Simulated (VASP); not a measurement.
# LaTe (Fm-3m) in VASP: further runs

The runs below take LaTe through single point, relaxation of cell and atoms, with PBEsol.

All numbers are computed with VASP 6.6.1; they aren't measurements. Logs are shortened: lines on timing, memory, paths and dates and some standing lists are left out, and cuts for length are marked.

## 1. The cell of the first run

Symmetry: Fm-3m, No. 225, cubic system. The conventional cell has a = 6.392 Å, b = 6.392 Å, c = 6.392 Å, α = 90.00°, β = 90.00°, γ = 90.00°. Within 4.2 Å of La (site symmetry m-3m) lie 6 Te at 3.20 Å. Te (site symmetry m-3m) has 6 La at 3.20 Å within 4.2 Å.

## 2. Single point, PBEsol

File INCAR:

```
SYSTEM = LaTe
  ALGO = Normal
  EDIFF = 1E-6
  ENCUT = 520
  GGA = PS
  ISIF = 2
  ISMEAR = -1
  LASPH = .TRUE.
  LCHARG = .FALSE.
  LREAL = .FALSE.
  LWAVE = .FALSE.
  NBANDS = 16
  NELM = 80
  PREC = Accurate
  SIGMA = 0.05
```

File KPOINTS:

```
k-points
0
G
  11 11 11
  0 0 0
```

File POSCAR:

```
LaTe
1.0
    0.0000000000      3.1962143886      3.1962143886
    3.1962143886      0.0000000000      3.1962143886
    3.1962143886      3.1962143886      0.0000000000
La Te
1 1
Direct
    0.0000000000      0.0000000000      0.0000000000
    0.5000000000      0.5000000000      0.5000000000
```

Potentials or basis: VASP PAW PBE potentials, release 64 (La, Te).

Started as:

```bash
cat potpaw_PBE.64/La/POTCAR potpaw_PBE.64/Te/POTCAR > POTCAR
mpirun -np 1 vasp_std > vasp.out
```

OUTCAR:

```text
SYSTEM = LaTe
   EDIFF = 1E-6
   ENCUT = 520
   GGA = PS
   ISIF = 2
   ISMEAR = -1
   LASPH = .TRUE.
   LREAL = .FALSE.
   NELM = 80
   PREC = Accurate

 ion  position               nearest neighbor table
   1  0.000  0.000  0.000-   2 3.20   2 3.20   2 3.20   2 3.20   2 3.20   2 3.20
   2  0.500  0.500  0.500-   1 3.20   1 3.20   1 3.20   1 3.20   1 3.20   1 3.20

  LATTYP: Found a face centered cubic cell.
 ALAT       =     6.3924287772

  Lattice vectors:

 A1 = (   0.0000000000,   3.1962143886,   3.1962143886)
 A2 = (   3.1962143886,   0.0000000000,   3.1962143886)
 A3 = (   3.1962143886,   3.1962143886,   0.0000000000)

Analysis of symmetry for initial positions (statically):
=====================================================================
 Subroutine PRICEL returns:
 Original cell was already a primitive cell.

 Routine SETGRP: Setting up the symmetry group for a
 face centered cubic supercell.

 Subroutine GETGRP returns: Found 48 space group operations
 (whereof 48 operations were pure point group operations)
 out of a pool of 48 trial point group operations.

The static configuration has the point symmetry O_h .

Analysis of symmetry for dynamics (positions and initial velocities):
=====================================================================
 Subroutine PRICEL returns:
 Original cell was already a primitive cell.

 Routine SETGRP: Setting up the symmetry group for a
 face centered cubic supercell.

 Subroutine GETGRP returns: Found 48 space group operations
 (whereof 48 operations were pure point group operations)
 out of a pool of 48 trial point group operations.

The dynamic configuration has the point symmetry O_h .

 Subroutine INISYM returns: Found 48 space group operations
 (whereof 48 operations are pure point group operations),
 and found     1 'primitive' translations

----------------------------------------------------------------------------------------

                                     Primitive cell

  volume of cell :      65.3037

  direct lattice vectors                    reciprocal lattice vectors
     0.000000000  3.196214389  3.196214389    -0.156435063  0.156435063  0.156435063
     3.196214389  0.000000000  3.196214389     0.156435063 -0.156435063  0.156435063
     3.196214389  3.196214389  0.000000000     0.156435063  0.156435063 -0.156435063

  length of vectors
     4.520129737  4.520129737  4.520129737     0.270953478  0.270953478  0.270953478

  position of ions in fractional coordinates (direct lattice)
     0.000000000  0.000000000  0.000000000
     0.500000000  0.500000000  0.500000000

  ion indices of the primitive-cell ions
   primitive index   ion index
                 1           1
                 2           2

----------------------------------------------------------------------------------------

 KPOINTS: k-points

Automatic generation of k-mesh.
 Grid dimensions read from file:
 generate k-points for:   11   11   11

 Generating k-lattice:

  Cartesian coordinates                     Fractional coordinates (reciprocal lattice)
    -0.014221369  0.014221369  0.014221369     0.090909091  0.000000000  0.000000000
     0.014221369 -0.014221369  0.014221369     0.000000000  0.090909091  0.000000000
     0.014221369  0.014221369 -0.014221369     0.000000000  0.000000000  0.090909091

  Length of vectors
     0.024632134  0.024632134  0.024632134

  Shift w.r.t. Gamma in fractional coordinates (k-lattice)
     0.000000000  0.000000000  0.000000000

 Subroutine IBZKPT returns following result:
 ===========================================

 Found     56 irreducible k-points:

 Following reciprocal coordinates:
            Coordinates               Weight
  0.000000  0.000000  0.000000      1.000000
  0.090909  0.000000  0.000000      8.000000
  0.181818  0.000000  0.000000      8.000000
  0.272727  0.000000  0.000000      8.000000
  0.363636  0.000000  0.000000      8.000000
  0.454545  0.000000  0.000000      8.000000
[... 16 lines left out ...]
 -0.272727  0.181818  0.000000     24.000000
 -0.181818  0.181818  0.000000     12.000000
 [... further k-points ...]
   k-points           NKPTS =     56   k-points in BZ     NKDIM =     56   number of bands    NBANDS=     16
   number of dos      NEDOS =    301   number of ions     NIONS =      2
   total plane-waves  NPLWV =  46656
   dimension x,y,z NGX =    36 NGY =   36 NGZ =   36
   dimension x,y,z NGXF=    72 NGYF=   72 NGZF=   72
   ions per type =               1   1
   NGX,Y,Z   is equivalent  to a cutoff of  13.24, 13.24, 13.24 a.u.
   NGXF,Y,Z  is equivalent  to a cutoff of  26.48, 26.48, 26.48 a.u.
 SYSTEM =  LaTe
   PREC   = accura    normal or accurate (medium, high low for compatibility)
   ISTART =      0    job   : 0-new  1-cont  2-samecut
   ICHARG =      2    charge: 1-file 2-atom 10-const
   ISPIN  =      1    spin polarized calculation?
   LNONCOLLINEAR =      F non collinear calculations
   LSORBIT =      F    spin-orbit coupling
   LASPH  =      T    aspherical Exc in radial PAW
   ENCUT  =  520.0 eV  38.22 Ry    6.18 a.u.   8.40  8.40  8.40*2*pi/ulx,y,z
   NELM   =     80;   NELMIN=  2; NELMDL= -5     # of ELM steps
   EDIFF  = 0.1E-05   stopping-criterion for ELM
   LREAL  =      F    real-space projection
   EDIFFG = 0.1E-04   stopping-criterion for IOM
   NSW    =      0    number of steps for IOM
   IBRION =     -1    ionic relax: 0-MD 1-quasi-New 2-CG
   NFREE  =      0    steps in history (QN), initial steepest desc. (CG)
   ISIF   =      2    stress and relaxation
   ISYM   =      2    0-nonsym 1-usesym 2-fastsym
   POTIM  = 0.5000    time-step for ionic-motion
   TEBEG  =    0.0;   TEEND  =   0.0 temperature during run
   PSTRESS=    0.0 pullay stress
   NELECT =      17.0000    total number of electrons
   NUPDOWN=      -1.0000    fix difference up-down
   EMIN   =  10.00;   EMAX   =-10.00  energy-range for DOS
   EFERMI =   0.00;   METHOD = LEGACY
   ISMEAR =    -1;   SIGMA  =   0.05  broadening in eV -4-tet -1-fermi 0-gaus
   EFERMI_NEDOS =   21; number of points for ismear=-14 and -15
   IALGO  =     38    algorithm
   IMIX   =      4    mixing-type and parameters
     AMIX     =   0.40;   BMIX     =  1.00
     AMIX_MAG =   1.60;   BMIX_MAG =  1.00
  volume/ion in A,a.u.               =      32.65       220.35
  Fermi-wavevector in a.u.,A,eV,Ry     =   1.045310  1.975350 14.866728  1.092674
  Thomas-Fermi vector in A             =   2.180100
   LORBIT       =      0    0 simple, 1 ext, 2 COOP (PROOUT), +10 PAW based schemes
   GGA     = PS    functional components
   LHFCALC =     F    Hartree Fock is set to
   AEXX    =    0.0000 exact exchange contribution
   IVDW    =     0    specifies the selected vdW correction
   LEPSILON=     F    determine dielectric tensor
   LRPA    =     F    only Hartree local field effects (RPA)
 non-spin polarized calculation
  energy-cutoff  :      520.00
  volume of cell :       65.30
 maximum number of plane-waves:      1807
 NGX is ok and might be reduce to    36
   NGX = 17   NGY = 17   NGZ = 17

 number of electron      16.9999999 magnetization

 Free energy of the ion-electron system (eV)
  ---------------------------------------------------
  ext. energy  EPLUGINS =         0.00000000
  ---------------------------------------------------
  free energy    TOTEN  =       -12.07697915 eV

  energy without entropy =      -12.06498250  energy(sigma->0) =      -12.07098083

 E-fermi :   8.3968     XC(G=0):  -9.7695

 val. band max:        8.3758102775   @ k =   0.0000   0.0000   0.0000
 cond. band min:       8.4051251143   @ k =   0.0909   0.0000   0.0000
 fundamental gap:      0.0293148367
 Fermi energy:         8.3968089129

 k-point     1 :       0.0000    0.0000    0.0000
  band No.  band energies     occupation
      1     -24.9421      2.00000
      2      -8.6100      2.00000
      3      -8.6100      2.00000
      4      -8.6100      2.00000
      5      -3.9412      2.00000
      6       6.1442      2.00000
[... 8 lines left out ...]
     15      10.0807      0.00000
     16      10.0809      0.00000

 k-point     2 :       0.0909    0.0000    0.0000
  band No.  band energies     occupation
      1     -24.9401      2.00000
      2      -8.6584      2.00000
      3      -8.6112      2.00000
      4      -8.6112      2.00000
      5      -3.8492      2.00000
      6       5.7488      2.00000
[... 8 lines left out ...]
     15      10.0823      0.00000
     16      10.0915      0.00000

 k-point     3 :       0.1818    0.0000    0.0000
  band No.  band energies     occupation
      1     -24.9347      2.00000
      2      -8.7815      2.00000
      3      -8.6144      2.00000
      4      -8.6144      2.00000
      5      -3.6033      2.00000
      6       4.9461      2.00000
[... 8 lines left out ...]
     15      10.0852      0.00000
     16      10.1272      0.00000

 k-point     4 :       0.2727    0.0000    0.0000
  band No.  band energies     occupation
      1     -24.9276      2.00000
      2      -8.9307      2.00000
      3      -8.6185      2.00000
      4      -8.6185      2.00000
      5      -3.2790      2.00000
      6       4.1397      2.00000
[... 8 lines left out ...]
     15      10.0893      0.00000
     16      10.2052      0.00000

 k-point     5 :       0.3636    0.0000    0.0000
  band No.  band energies     occupation
      1     -24.9211      2.00000
      2      -9.0578      2.00000
      3      -8.6223      2.00000
      4      -8.6223      2.00000
      5      -2.9721      2.00000
      6       3.5076      2.00000
[... 8 lines left out ...]
     15      10.0931      0.00000
     16      10.3743      0.00000

 k-point     6 :       0.4545    0.0000    0.0000
  band No.  band energies     occupation
      1     -24.9172      2.00000
      2      -9.1295      2.00000
      3      -8.6245      2.00000
      4      -8.6245      2.00000
      5      -2.7824      2.00000
      6       3.1573      2.00000
[... 8 lines left out ...]
     15      10.0953      0.00000
     16      10.6014      0.00000

 k-point     7 :       0.0909    0.0909    0.0000
  band No.  band energies     occupation
      1     -24.9394      2.00000
      2      -8.6562      2.00000
      3      -8.6200      2.00000
      4      -8.6200      2.00000
      5      -3.8247      2.00000
      6       5.4206      2.00000
[... 8 lines left out ...]
     15      10.0850      0.00000
     16      10.0951      0.00000

 k-point     8 :       0.1818    0.0909    0.0000
  band No.  band energies     occupation
      1     -24.9351      2.00000
      2      -8.7455      2.00000
      3      -8.6297      2.00000
      4      -8.6207      2.00000
      5      -3.6477      2.00000
      6       4.8322      2.00000
[... 8 lines left out ...]
     15      10.0833      0.00000
     16      10.1200      0.00000

 k-point     9 :       0.2727    0.0909    0.0000
  band No.  band energies     occupation
      1     -24.9286      2.00000
      2      -8.8799      2.00000
      3      -8.6371      2.00000
      4      -8.6224      2.00000
      5      -3.3752      2.00000
      6       4.2336      2.00000
[... 8 lines left out ...]
     15      10.0824      0.00000
     16      10.1698      0.00000
[... 172 lines left out ...]
 k-point    19 :       0.3636    0.1818    0.0000
  band No.  band energies     occupation
      1     -24.9206      2.00000
      2      -8.9457      2.00000
      3      -8.6671      2.00000
      4      -8.6653      2.00000
      5      -3.2398      2.00000
      6       3.8851      2.00000
[... 8 lines left out ...]
     15      10.0714      0.00000
     16      10.2424      0.00000

 k-point    20 :       0.4545    0.1818    0.0000
  band No.  band energies     occupation
      1     -24.9156      2.00000
      2      -9.0252      2.00000
      3      -8.6845      2.00000
      4      -8.6635      2.00000
      5      -3.0693      2.00000
      6       3.7047      2.00000
[... 8 lines left out ...]
     15      10.0617      0.00000
     16      10.3086      0.00000

 k-point    21 :      -0.4545    0.1818    0.0000
  band No.  band energies     occupation
      1     -24.9134      2.00000
      2      -9.0602      2.00000
      3      -8.7062      2.00000
      4      -8.6513      2.00000
      5      -2.9665      2.00000
      6       3.5511      2.00000
[... 8 lines left out ...]
     15      10.0562      0.00000
     16      10.3972      0.00000

 k-point    22 :      -0.3636    0.1818    0.0000
  band No.  band energies     occupation
      1     -24.9147      2.00000
      2      -9.0448      2.00000
      3      -8.7202      2.00000
      4      -8.6344      2.00000
      5      -2.9665      2.00000
      6       3.5101      2.00000
[... 8 lines left out ...]
     15      10.0552      0.00000
     16      10.5592      0.00000

 k-point    23 :      -0.2727    0.1818    0.0000
  band No.  band energies     occupation
      1     -24.9191      2.00000
      2      -8.9879      2.00000
      3      -8.7168      2.00000
      4      -8.6180      2.00000
      5      -3.0750      2.00000
      6       3.6598      2.00000
[... 8 lines left out ...]
     15      10.0591      0.00000
     16      10.3385      0.00000

 k-point    24 :      -0.1818    0.1818    0.0000
  band No.  band energies     occupation
      1     -24.9252      2.00000
      2      -8.9112      2.00000
      3      -8.6899      2.00000
      4      -8.6074      2.00000
      5      -3.2595      2.00000
      6       4.0038      2.00000
[... 8 lines left out ...]
     15      10.0680      0.00000
     16      10.2187      0.00000

 [... further k-points ...]

------------------------ aborting loop because EDIFF is reached ----------------------------------------

  FORCE on cell =-STRESS in cart. coord.  units (eV):
  Direction    XX          YY          ZZ          XY          YZ          ZX
  --------------------------------------------------------------------------------------
  -------------------------------------------------------------------------------------
  Total       -0.0275624     -0.0275624     -0.0275624     -0.0000000      0.0000000     -0.0000000
  in kB       -0.6762240     -0.6762240     -0.6762240     -0.0000000      0.0000000     -0.0000000
  external PRESSURE =      -0.6762240 kB  Pullay stress =       0.0000000 kB

 VOLUME and BASIS-vectors are now :
 -----------------------------------------------------------------------------
  energy-cutoff  :      520.00
  volume of cell :       65.30
      direct lattice vectors                 reciprocal lattice vectors
     0.000000000  3.196214389  3.196214389    -0.156435063  0.156435063  0.156435063
     3.196214389  0.000000000  3.196214389     0.156435063 -0.156435063  0.156435063
     3.196214389  3.196214389  0.000000000     0.156435063  0.156435063 -0.156435063

 POSITION                                       TOTAL-FORCE (eV/Angst)
 -----------------------------------------------------------------------------------
      0.00000      0.00000      0.00000         0.000000     -0.000000     -0.000000
      3.19621      3.19621      3.19621        -0.000000      0.000000      0.000000
 -----------------------------------------------------------------------------------
    total drift:                                0.000000      0.000000      0.000000

  FREE ENERGIE OF THE ION-ELECTRON SYSTEM (eV)
  ---------------------------------------------------
  free  energy   TOTEN  =       -12.0769791528 eV

  energy  without entropy=      -12.0649825017  energy(sigma->0) =      -12.07098083
```

Run time: 41 s. Hardware: 1 thread of Intel Xeon Platinum 8488C (Sapphire Rapids), shared host; peak memory 0.26 GiB.

What came out:

- Free energy: -12.0770 eV
- Pressure: -0.1 GPa
- Band gap on the k mesh: zero (an odd number of electrons rules out a gap without spin polarisation)

Caveat: the PAW data sets were made with another functional, which shifts forces and pressure a little; spin-orbit coupling is left out, which moves the levels of the heavy elements.

(Continued in part 2 of 2.)

The gap in the log of VASP goes by the Fermi energy; the results here count the filled bands.